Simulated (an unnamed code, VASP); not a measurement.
# Sc3SnC: VASP beside the unnamed code

Wanted: the spread between two codes on one cell, functional and k mesh. The cell is taken from a series of runs on this material, whose earlier steps may have relaxed, scaled, displaced or heated it; both programs get it as it stands.

Main program and level: unnamed code; plane waves, with VASP 6.6.1 beside it; PBEsol.

**1. The starting structure**

It takes space group Pm-3m (No. 221, cubic). The conventional cell has a = 4.481 Å, b = 4.481 Å, c = 4.481 Å, α = 90.00°, β = 90.00°, γ = 90.00°. Nearest to Sc lie 2 C at 2.24 Å and 8 Sc at 3.17 Å and 4 Sn at 3.17 Å. Nearest to Sn lie 12 Sc at 3.17 Å. C has 6 Sc at 2.24 Å nearest. Farther neighbours are not listed.

**2. The unnamed code: zone-centre phonons, PBEsol**

The unnamed code runs on its PAW soft_1 files.

Second derivatives magnify differences that forces hide, and they need a tight electronic threshold.

input.yaml reads:

```yaml
crystal:
  lattice:
    - [4.4810787021, 0.0, 0.0]
    - [0.0, 4.4810787021, 0.0]
    - [0.0, 0.0, 4.4810787021]
  atoms:
    - { symbol: Sc, position: [0.0, 0.5, 0.5] }
    - { symbol: Sc, position: [0.5, 0.5, 0.0] }
    - { symbol: Sc, position: [0.5, 0.0, 0.5] }
    - { symbol: Sn, position: [0.0, 0.0, 0.0] }
    - { symbol: C, position: [0.5, 0.5, 0.5] }
kpoints:
  mp_grid: { grid: [8, 8, 8] }
hamiltonian:
  xc: pbesol
  pseudopotentials: { kind: paw, paw: { folder: soft_1 }, xc_functional: pbe }
scf:
  occupations: { method: methfessel_paxton, width: 0.2 }
output:
  eigenvalues: true
phonons:
  method: dfpt
```

Started as:

```
$ dft run input.yaml --threads 4 --pin off --max-ram 10240MiB --backend cpu --events-out ev --progress --plain --runs-dir out
```

Numbers of over 12 decimals in the logs are rounded to 6 here.

Output:

```text
zone centre: on kpoints.mp_grid the ground state, and the responses unless they are solved on pairs of k-points, stand on 125 of the mesh's 512 k-points, reduced under 8 symmetry operations, with k and −k counted as one. Each operation leaves every solved displacement unchanged or reverses it
Engine: dft, aarch64-unknown-linux-gnu
Pseudopotentials: kind: paw
Pseudopotential: Sc, paw, valence charge 11, recommended cutoff 420 eV (normal), soft_1/Sc.paw
Pseudopotential: Sn, paw, valence charge 14, recommended cutoff 420 eV (normal), soft_1/Sn.paw
Pseudopotential: C, paw, valence charge 4, recommended cutoff 420 eV (normal), soft_1/C.paw
Functional definition: PBEsol
  exchange = pbesol_x
  correlation = pbesol_c
Crystal: 5 atoms, lattice volume = 89.980 Å³
Basis set: ecut = 420 eV, 1791 PW (Γ), exchange–correlation on 60×60×60 points (8 copies of the dense FFT grid, shifted against one another)
Bands: 31, of which v1, the nominal top of the filled ones, is band 26 counted from 1 (25 counted from 0)
Symmetry: 48 space group operations
k-points: 125 of 512 (irreducible under 8 space group operations)
Non-local potential: Sc, projectors of the file, l = 0: 3, l = 1: 2, l = 2: 3, l = 3: 1
Non-local potential: Sn, projectors of the file, l = 0: 2, l = 1: 2, l = 2: 2, l = 3: 1
Non-local potential: C, projectors of the file, l = 0: 2, l = 1: 2, l = 2: 1
PAW form: soft (Blöchl's): semilocal exchange-correlation on the pseudo side does not see the compensation charge
PAW frozen core: Sc, regenerated for the run's functional, and the local potential with it (the file was generated under x = pbe(κ = 0.804, μ = 0.219515), c = pbe(β = 0.066725))
PAW frozen core: Sn, regenerated for the run's functional, and the local potential with it (the file was generated under x = pbe(κ = 0.804, μ = 0.219515), c = pbe(β = 0.066725))
PAW frozen core: C, regenerated for the run's functional, and the local potential with it (the file was generated under x = pbe(κ = 0.804, μ = 0.219515), c = pbe(β = 0.066725))
PAW one-centre angular grid: Sc, 590 points (default); XC on 64 Gauss nodes
PAW one-centre angular grid: Sn, 590 points (default); XC on 64 Gauss nodes
PAW one-centre angular grid: C, 110 points (default); XC on 64 Gauss nodes
Initial density: superposition of atomic densities (chi_scale 0.1, normalization cell, long waves kept (reshape's long-wave potential 0.00 eV rms))
Initial wavefunctions: pseudopotential atomic-orbital guess
Functional: x = pbesol(κ = 0.804, μ = 0.123457), c = pbesol(β = 0.046)
SCF iter   1: F=—  HF=-12537.671112 eV  |F-HF|=—  |Δ(HF+E_count)|=         —  Δρ=6.70e-2  dr2=1.05e1  ethr=3.10e-3  ⟨swp⟩=5.1  Hψ=15682  notcnv=0
preconditioner: auto → Kerker (q_TF=auto, 2.482 Å⁻¹)  [metal: Δε(μ)=0.079 eV  Ē_g=10.668 eV  σ=0.200 eV  W_gap=0.32  n_scr=26 (ndim 8)  ℏωp=20.3 eV  f_vac=0.000  D(μ)=1.87/eV (n_scr^D=6)]
SCF iter   2: F=—  HF=-12535.568855 eV  |F-HF|=—  |Δ(HF+E_count)|=    2.10e0  S|Δr|=    0.00e0  Δρ=2.76e-2  dr2=2.14e0  ethr=3.10e-3  ⟨swp⟩=2.2  Hψ=7284  notcnv=0
SCF iter   3: F=—  HF=-12535.053634 eV  |F-HF|=—  |Δ(HF+E_count)|=   5.15e-1  S|Δr|=    0.00e0  Δρ=1.26e-2  dr2=3.37e-1  ethr=3.10e-3  ⟨swp⟩=2.1  Hψ=6320  notcnv=0
SCF iter   4: F=—  HF=-12534.950378 eV  |F-HF|=—  |Δ(HF+E_count)|=   1.03e-1  S|Δr|=    0.00e0  Δρ=2.13e-3  dr2=4.88e-3  ethr=6.60e-4  ⟨swp⟩=2.0  Hψ=5345  notcnv=0
SCF iter   5: F=—  HF=-12534.950097 eV  |F-HF|=—  |Δ(HF+E_count)|=   2.81e-4  S|Δr|=    0.00e0  Δρ=7.47e-4  dr2=5.64e-4  ethr=9.57e-6  ⟨swp⟩=2.0  Hψ=5914  notcnv=0
SCF iter   6: F=—  HF=-12534.950023 eV  |F-HF|=—  |Δ(HF+E_count)|=   7.39e-5  S|Δr|=    0.00e0  Δρ=1.72e-4  dr2=2.66e-5  ethr=1.11e-6  ⟨swp⟩=2.0  Hψ=5413  notcnv=0
SCF iter   7: F=—  HF=-12534.950009 eV  |F-HF|=—  |Δ(HF+E_count)|=   1.37e-5  S|Δr|=    0.00e0  Δρ=4.66e-5  dr2=1.84e-6  ethr=5.22e-8  ⟨swp⟩=2.0  Hψ=5624  notcnv=0
SCF iter   8: F=—  HF=-12534.950009 eV  |F-HF|=—  |Δ(HF+E_count)|=   5.76e-8  S|Δr|=    0.00e0  Δρ=1.26e-5  dr2=1.47e-7  ethr=3.61e-9  ⟨swp⟩=2.0  Hψ=5567  notcnv=0
SCF iter   9: F=—  HF=-12534.950009 eV  |F-HF|=—  |Δ(HF+E_count)|=   1.13e-8  S|Δr|=    0.00e0  Δρ=2.07e-6  dr2=4.10e-9  ethr=2.88e-10  ⟨swp⟩=2.0  Hψ=5126  notcnv=0
SCF iter  10: F=—  HF=-12534.950009 eV  |F-HF|=—  |Δ(HF+E_count)|=  3.27e-10  S|Δr|=    0.00e0  Δρ=3.39e-7  dr2=1.09e-10  ethr=8.03e-12  ⟨swp⟩=2.0  Hψ=5388  notcnv=0
SCF iter  11: F=-12534.950009 eV  HF=-12534.950009 eV  |F-HF|=0.00e0  |Δ(HF+E_count)|=  1.46e-11  S|Δr|=    0.00e0  Δρ=6.32e-8  dr2=2.59e-12  ethr=1.00e-12  ⟨swp⟩=6.9  Hψ=17557  notcnv=0
SCF 1 converged in 11 iterations: F = -12534.950009 eV  dr2 = 2.59e-12
  greatest PAW one-centre occupation: 0.998 electrons in one spin orbital (limit 2), on the Sc atom at site 1 (counted from 0), in its partial waves of l = 0
DFPT response loops at Γ: preconditioner auto → Kerker (q_TF=auto, 2.482 Å⁻¹) (partly filled bands, converged f_vac=0.000); β = 1.00, the filter's whole step (`scf.mixing.beta` (0.50) is not read by the response loops under this deck's `scf.mixing.preconditioner`; to damp them name `kerker` or `kerker_dos`, under which they read `scf.mixing.beta`, and type it under 1.00, their step now; both keys bind the ground state too); Broyden in place of MSR1
SCF converged after 11 iterations
Stability not checked: this state was not tested for a lower state beside it, because cold or Methfessel-Paxton smearing, or corrected tetrahedra, fill the levels in a way that the test cannot read (fill_not_monotonic; see scf.lower_state_search)
Free energy (F): -12534.950009 eV
Harris-Foulkes:  -12534.950009 eV  (|F-HF|=0.00e0)
Internal energy: -12534.945761 eV  (E = F + TS)
E sigma→0 (E₀):  -12534.948947 eV
Entropy (-TS):   -0.004248 eV (-0.850 meV/atom)
Fermi energy:    12.035848 eV
Step filling:    the computed levels leave a gap of 0.0000 eV = 0.0 smearing widths at the electron count; against every level under it full and every level over it empty, smearing changes F+E_penalty+E_count by -2.402 meV and its σ→0 estimate by -1.340 meV
--- Per-component energies (eV) ---
  E_band       = -460.073748
  E_kinetic    = 882.222265
  E_local      = -3252.888915  (includes V_loc(G=0)·N_el)
  E_nonlocal   = 599.534799
  E_hartree    = 1309.275754
  E_xc         = -430.205287
  E_vxc        = -458.289149  (∫ρ·V_xc dr)
  E_paw        = -7292.992188  (= ΣΔE_a)
  E_vpaw       = -849.204695  (= ΣTr[D̂ρ^β])
  E_aug_tail   = 0.000440  (compensation charges beyond the density's cutoff)
  E_ewald      = -4350.585645
  E_core_change = 0.693016  (= ΣΔE_core)
  E_smearing   = -0.004248  (= −TS)
  E_closure    = -0.000000  (closes the sum)
  Σ components = -12534.950009   (vs F -12534.950009, Δ=0.00e0)
--- Band table (eV; the first three rows and the last of 125) ---
  k-point 0: bands = [... 22 lower, 10.8913, 10.8913, 11.4720, 11.4720, 11.4720, 13.0337, 13.0337, 13.0337, ... 1 higher]
  k-point 1: bands = [... 22 lower, 11.0133, 11.0207, 11.2310, 11.2310, 11.5203, 12.5872, 13.2908, 13.2908, ... 1 higher]
  k-point 2: bands = [... 22 lower, 10.3882, 10.8159, 10.8159, 11.3529, 11.6504, 12.5832, 13.7131, 13.7131, ... 1 higher]
  k-point 124: bands = [... 22 lower, 9.6665, 9.6665, 9.6665, 12.8405, 12.8405, 12.8405, 13.3021, 13.3021, ... 1 higher]
--- Phonons (Γ-DFPT): 4 representative perturbations + reference, on 125 of 512 k-points (Σ response iterations 13) ---
  k mesh reduced under 8 symmetry operations, with k and −k counted as one. Each operation leaves every solved displacement unchanged or reverses it
  ASR residual: 9.140e-5 → 0.000e0 eV/Å²; symmetrization residual: 4.143e-6 eV/Å²
  ASR residual per site (eV/Å²): 2.89e-5 2.89e-5 2.89e-5 6.10e-5 9.14e-5
  Γ frequencies (cm⁻¹): 0.00 0.00 0.00 145.46 145.46 145.46 220.81 220.81 220.81 274.79 274.79 274.79 515.47 515.47 515.47
  non-analytic LO–TO correction: not included (Born effective charges unavailable; polar crystals: no LO–TO splitting at Γ)
```

Run time: 39 s. Hardware: 4 threads of Arm Neoverse V2, shared host; peak memory 1.5 GiB.

Reading the cycles: dr2 is the Hartree energy of the density residual (eV), the measure of convergence; HF is the Harris–Foulkes estimate of the energy, which meets the free energy F at convergence.

**3. VASP: zone-centre phonons, PBEsol**

The same cell, functional, mesh and smearing now go to VASP, with its own data sets.

Lines of VASP's logs that name or quote its potential files are left out.

INCAR reads:

```
SYSTEM = Sc3SnC
PREC = Accurate
ENCUT = 600
EDIFF = 1E-08
NELM = 120
ISMEAR = 1
SIGMA = 0.2
LREAL = .FALSE.
ALGO = Normal
GGA = PS
NBANDS = 31
LASPH = .TRUE.
LORBIT = 11
LWAVE = .FALSE.
LCHARG = .FALSE.
ISIF = 2
IBRION = 8
GGA_COMPAT = .FALSE.
KPAR = 2
```

POSCAR reads:

```
Sc3SnC
1.0
    4.4810787021      0.0000000000      0.0000000000
    0.0000000000      4.4810787021      0.0000000000
    0.0000000000      0.0000000000      4.4810787021
Sc Sn C
3 1 1
Direct
    0.0000000000      0.5000000000      0.5000000000
    0.5000000000      0.5000000000      0.0000000000
    0.5000000000      0.0000000000      0.5000000000
    0.0000000000      0.0000000000      0.0000000000
    0.5000000000      0.5000000000      0.5000000000
```

KPOINTS reads:

```
Automatic mesh
0
Gamma
8 8 8
0 0 0
```

PAW data sets: Sc_sv, Sn_d and C (PBE family, release 64).

Started as:

```
$ mpirun -np 2 vasp_std
```

Output:

```text
[banner, memory and clock lines left out]
running    2 mpi-ranks, on    1 nodes
 distrk:  each k-point on    1 cores,    2 groups
 distr:  one band on    1 cores,    1 groups

 POSCAR found type information on POSCAR ScSnC
 POSCAR found :  3 types and       5 ions
|                                                                             |
|               ----> ADVICE to this user running VASP <----                  |
|                                                                             |
|     You enforced a specific xc type in the INCAR file but a different       |
|     [... a line on the potential file left out ...]
|     I HOPE YOU KNOW WHAT YOU ARE DOING!                                     |
|                                                                             |

 LDA part: xc-table for (Slater+PW92), standard interpolation
 POSCAR, INCAR and KPOINTS ok, starting setup
 FFT: planning ... GRIDC
 FFT: planning ... GRID_SOFT
 FFT: planning ... GRID
 WAVECAR not read
 entering main loop
       N       E                     dE             d eps       ncg     rms          rms(c)
DAV:   1     0.967303022543E+03    0.96730E+03   -0.24987E+04  2170   0.225E+03
DAV:   2     0.771360508653E+02   -0.89017E+03   -0.87943E+03  2906   0.810E+02
DAV:   3    -0.379840379748E+02   -0.11512E+03   -0.11237E+03  3412   0.332E+02
DAV:   4    -0.462388972954E+02   -0.82549E+01   -0.81721E+01  3332   0.799E+01
DAV:   5    -0.465330934504E+02   -0.29420E+00   -0.29150E+00  3623   0.170E+01    0.191E+01
DAV:   6    -0.383497557140E+02    0.81833E+01   -0.50025E+01  3173   0.398E+01    0.633E+00
DAV:   7    -0.380830906094E+02    0.26667E+00   -0.18303E+00  3313   0.997E+00    0.369E+00
DAV:   8    -0.379947995598E+02    0.88291E-01   -0.60977E-01  3119   0.510E+00    0.779E-01
DAV:   9    -0.379783458309E+02    0.16454E-01   -0.12085E-01  3253   0.172E+00    0.340E-01
DAV:  10    -0.379777347686E+02    0.61106E-03   -0.13294E-02  3382   0.777E-01    0.115E-01
DAV:  11    -0.379777286138E+02    0.61548E-05   -0.65455E-04  3392   0.234E-01    0.499E-02
DAV:  12    -0.379777130548E+02    0.15559E-04   -0.18592E-04  3596   0.747E-02    0.111E-02
DAV:  13    -0.379777119215E+02    0.11333E-05   -0.17330E-05  3126   0.301E-02    0.507E-03
DAV:  14    -0.379777117026E+02    0.21897E-06   -0.85221E-06  3404   0.196E-02    0.321E-03
DAV:  15    -0.379777114221E+02    0.28043E-06   -0.72575E-07  3223   0.650E-03    0.160E-03
DAV:  16    -0.379777113181E+02    0.10400E-06   -0.48971E-07  2756   0.353E-03    0.298E-04
DAV:  17    -0.379777113382E+02   -0.20078E-07   -0.17033E-08  2030   0.124E-03    0.121E-04
DAV:  18    -0.379777113380E+02    0.21373E-09   -0.12240E-09  1715   0.541E-04
   1 F= -.37977711E+02 E0= -.37976295E+02  d E =-.424904E-02
 Linear response reoptimize wavefunctions to high precision
DAV:   1    -0.379777113329E+02    0.51032E-08   -0.66266E-10  1715   0.446E-04
DAV:   2    -0.379777113329E+02   -0.26375E-10   -0.38133E-10  1715   0.327E-04
 Linear response DOF=           4
 Linear response progress:
  Degree of freedom:   1/  4
       N       E                     dE             d eps       ncg     rms          rms(c)
RMM:   1    -0.777030090803E+00   -0.77703E+00   -0.67946E+01  4901   0.142E+02
RMM:   2    -0.773672132402E+00    0.33580E-02   -0.22801E-01  7704   0.301E+00    0.176E-01
RMM:   3    -0.771002693176E+00    0.26694E-02   -0.12577E-02  8785   0.684E-01    0.694E-02
RMM:   4    -0.769649463400E+00    0.13532E-02   -0.12626E-03  9365   0.208E-01    0.271E-02
RMM:   5    -0.769041597365E+00    0.60787E-03   -0.18558E-04  9874   0.703E-02    0.819E-03
RMM:   6    -0.768910935577E+00    0.13066E-03   -0.32451E-05  9674   0.296E-02    0.290E-03
RMM:   7    -0.768895998988E+00    0.14937E-04   -0.11055E-05 10158   0.107E-02    0.736E-04
RMM:   8    -0.768903153545E+00   -0.71546E-05   -0.33440E-06  9769   0.448E-03    0.366E-04
RMM:   9    -0.768910322918E+00   -0.71694E-05   -0.19899E-06  9508   0.256E-03    0.183E-04
RMM:  10    -0.768916402465E+00   -0.60795E-05   -0.82722E-07  9416   0.189E-03    0.385E-05
RMM:  11    -0.768916582801E+00   -0.18034E-06   -0.53456E-07  9698   0.144E-03    0.272E-05
RMM:  12    -0.768916892200E+00   -0.30940E-06   -0.24637E-07  9575   0.125E-03    0.157E-05
RMM:  13    -0.768917061069E+00   -0.16887E-06   -0.16322E-07  9361   0.114E-03    0.108E-05
RMM:  14    -0.768917065370E+00   -0.43011E-08   -0.47091E-08  9588   0.108E-03    0.684E-06
 first order change of Fermi-energy   0.37153E-03
 force on displaced ion       1 direction 1 : -13.344  -0.000   0.000
 Linear response progress:
  Degree of freedom:   2/  4
       N       E                     dE             d eps       ncg     rms          rms(c)
RMM:   1    -0.781376480160E+00   -0.78138E+00   -0.67281E+01  8315   0.139E+02
RMM:   2    -0.775061987116E+00    0.63145E-02   -0.19836E-01 13450   0.307E+00    0.107E-01
RMM:   3    -0.774883068224E+00    0.17892E-03   -0.13649E-02 15268   0.699E-01    0.332E-02
RMM:   4    -0.774452354041E+00    0.43071E-03   -0.12133E-03 16212   0.195E-01    0.206E-02
RMM:   5    -0.774306469314E+00    0.14588E-03   -0.20599E-04 16466   0.702E-02    0.865E-03
RMM:   6    -0.774296543487E+00    0.99258E-05   -0.49750E-05 16807   0.256E-02    0.386E-03
RMM:   7    -0.774313523026E+00   -0.16980E-04   -0.19975E-05 16499   0.116E-02    0.559E-04
RMM:   8    -0.774321645085E+00   -0.81221E-05   -0.86417E-06 16511   0.559E-03    0.320E-04
RMM:   9    -0.774326570956E+00   -0.49259E-05   -0.46464E-06 15503   0.331E-03    0.199E-04
RMM:  10    -0.774332477053E+00   -0.59061E-05   -0.31685E-06 15307   0.256E-03    0.644E-05
RMM:  11    -0.774331889938E+00    0.58712E-06   -0.23147E-06 16689   0.179E-03    0.331E-05
RMM:  12    -0.774331902304E+00   -0.12367E-07   -0.24378E-06 15990   0.146E-03    0.400E-05
RMM:  13    -0.774331703248E+00    0.19906E-06   -0.60032E-07 15889   0.131E-03    0.901E-05
RMM:  14    -0.774331521202E+00    0.18205E-06    0.40996E-07 15922   0.127E-03    0.270E-05
RMM:  15    -0.774331518256E+00    0.29465E-08    0.19255E-07 16856   0.111E-03    0.189E-05
RMM:  16    -0.774331542953E+00   -0.24697E-07   -0.31226E-08 16825   0.105E-03    0.168E-05
RMM:  17    -0.774331522049E+00    0.20904E-07    0.47648E-08 16859   0.102E-03    0.290E-05
RMM:  18    -0.774331546699E+00   -0.24650E-07   -0.19665E-08 16882   0.100E-03    0.143E-05
RMM:  19    -0.774331559565E+00   -0.12865E-07   -0.14962E-08 17448   0.979E-04    0.590E-06
RMM:  20    -0.774331556642E+00    0.29223E-08   -0.21975E-08 17716   0.956E-04    0.489E-06
 first order change of Fermi-energy   0.46194E-03
 force on displaced ion       1 direction 2 :   0.000  -7.063   0.000
 Linear response progress:
  Degree of freedom:   3/  4
       N       E                     dE             d eps       ncg     rms          rms(c)
RMM:   1    -0.217993019923E+00   -0.21799E+00    0.67690E-01  5488   0.874E+00
RMM:   2    -0.223068521341E+00   -0.50755E-02   -0.30078E-02  8250   0.823E-01    0.484E-02
RMM:   3    -0.223609410711E+00   -0.54089E-03   -0.36756E-03  8724   0.239E-01    0.327E-02
RMM:   4    -0.223784350398E+00   -0.17494E-03   -0.30116E-04  8864   0.986E-02    0.191E-02
RMM:   5    -0.223955693230E+00   -0.17134E-03   -0.54918E-05  8758   0.436E-02    0.499E-03
RMM:   6    -0.223975988182E+00   -0.20295E-04   -0.12304E-05  9479   0.198E-02    0.247E-03
RMM:   7    -0.223936650514E+00    0.39338E-04   -0.27792E-06  8733   0.891E-03    0.915E-04
RMM:   8    -0.223945341934E+00   -0.86914E-05   -0.12364E-06  9111   0.502E-03    0.360E-04
RMM:   9    -0.223944134253E+00    0.12077E-05   -0.67882E-07  9707   0.273E-03    0.249E-04
RMM:  10    -0.223943184136E+00    0.95012E-06   -0.47327E-07 10119   0.184E-03    0.175E-04
RMM:  11    -0.223941689940E+00    0.14942E-05   -0.40383E-07  9438   0.155E-03    0.343E-05
RMM:  12    -0.223941897241E+00   -0.20730E-06   -0.37283E-07  9639   0.138E-03    0.112E-05
RMM:  13    -0.223941855414E+00    0.41827E-07   -0.36705E-07  9738   0.128E-03    0.825E-06
RMM:  14    -0.223941724819E+00    0.13060E-06   -0.35390E-07  9820   0.122E-03    0.460E-06
[...]
RMM:  18    -0.223941578552E+00    0.14355E-07   -0.34962E-07 10050   0.116E-03    0.585E-07
RMM:  19    -0.223941570554E+00    0.79978E-08   -0.34469E-07 10017   0.115E-03    0.580E-07
RMM:  20    -0.223941572631E+00   -0.20766E-08   -0.33769E-07  9384   0.115E-03    0.961E-07
RMM:  21    -0.223941577175E+00   -0.45441E-08   -0.34761E-07  9788   0.115E-03    0.132E-06
RMM:  22    -0.223941575274E+00    0.19012E-08   -0.35222E-07  9383   0.115E-03    0.156E-06
RMM:  23    -0.223941574989E+00    0.28526E-09   -0.35255E-07  9346   0.114E-03    0.160E-06
RMM:  24    -0.223941573328E+00    0.16605E-08   -0.35066E-07  9461   0.114E-03    0.173E-06
RMM:  25    -0.223941573014E+00    0.31467E-09   -0.35894E-07  9506   0.114E-03    0.174E-06
 first order change of Fermi-energy  -0.16883E-03
 force on displaced ion       4 direction 1 :  -5.324  -0.000   0.000
 Linear response progress:
  Degree of freedom:   4/  4
       N       E                     dE             d eps       ncg     rms          rms(c)
RMM:   1    -0.131390945742E+00   -0.13139E+00    0.31475E-02  7695   0.214E+00
RMM:   2    -0.122436039861E+00    0.89549E-02   -0.11999E-02  8130   0.591E-01    0.125E-01
RMM:   3    -0.122999686900E+00   -0.56365E-03   -0.44654E-03  8348   0.281E-01    0.652E-02
RMM:   4    -0.123761434862E+00   -0.76175E-03   -0.82301E-04  8616   0.129E-01    0.171E-02
RMM:   5    -0.123876672082E+00   -0.11524E-03   -0.10268E-04  9230   0.634E-02    0.810E-03
RMM:   6    -0.123865486932E+00    0.11185E-04   -0.95095E-06  9440   0.157E-02    0.215E-03
RMM:   7    -0.123882973739E+00   -0.17487E-04   -0.11241E-06  9043   0.702E-03    0.531E-04
RMM:   8    -0.123879226927E+00    0.37468E-05   -0.22380E-07  9996   0.192E-03    0.255E-04
RMM:   9    -0.123878719686E+00    0.50724E-06   -0.73270E-08  9603   0.721E-04    0.121E-04
RMM:  10    -0.123879821082E+00   -0.11014E-05   -0.61137E-08  9446   0.398E-04    0.201E-05
RMM:  11    -0.123879714881E+00    0.10620E-06   -0.62326E-08  9199   0.322E-04    0.869E-06
RMM:  12    -0.123879741762E+00   -0.26881E-07   -0.64055E-08  9461   0.282E-04    0.386E-06
RMM:  13    -0.123879748857E+00   -0.70959E-08   -0.68018E-08  9300   0.275E-04    0.190E-06
 first order change of Fermi-energy  -0.54970E-03
 force on displaced ion       5 direction 1 : -10.441   0.000   0.000
 Linear response finished
```

Hardware: 2 MPI ranks of Intel Xeon Platinum 8259CL at 2.50GHz (Skylake/Cascade Lake), shared host.

[end of part 1 of 2]

[Lines on the potential files, build, host, timing and source positions are cut from VASP's logs without a mark.]

[Logs are printed without paths, hosts, clocks, repeated set-up lines and the standing remarks that a program may print on its own settings, such as how far it seeks lower states.]

[Hosts, paths, dates, database ids (printed as entryN), source tags and the programs' standing remarks are cut or masked in the printed files.]

[VASP runs that did not converge can be left out without a line of their own.]
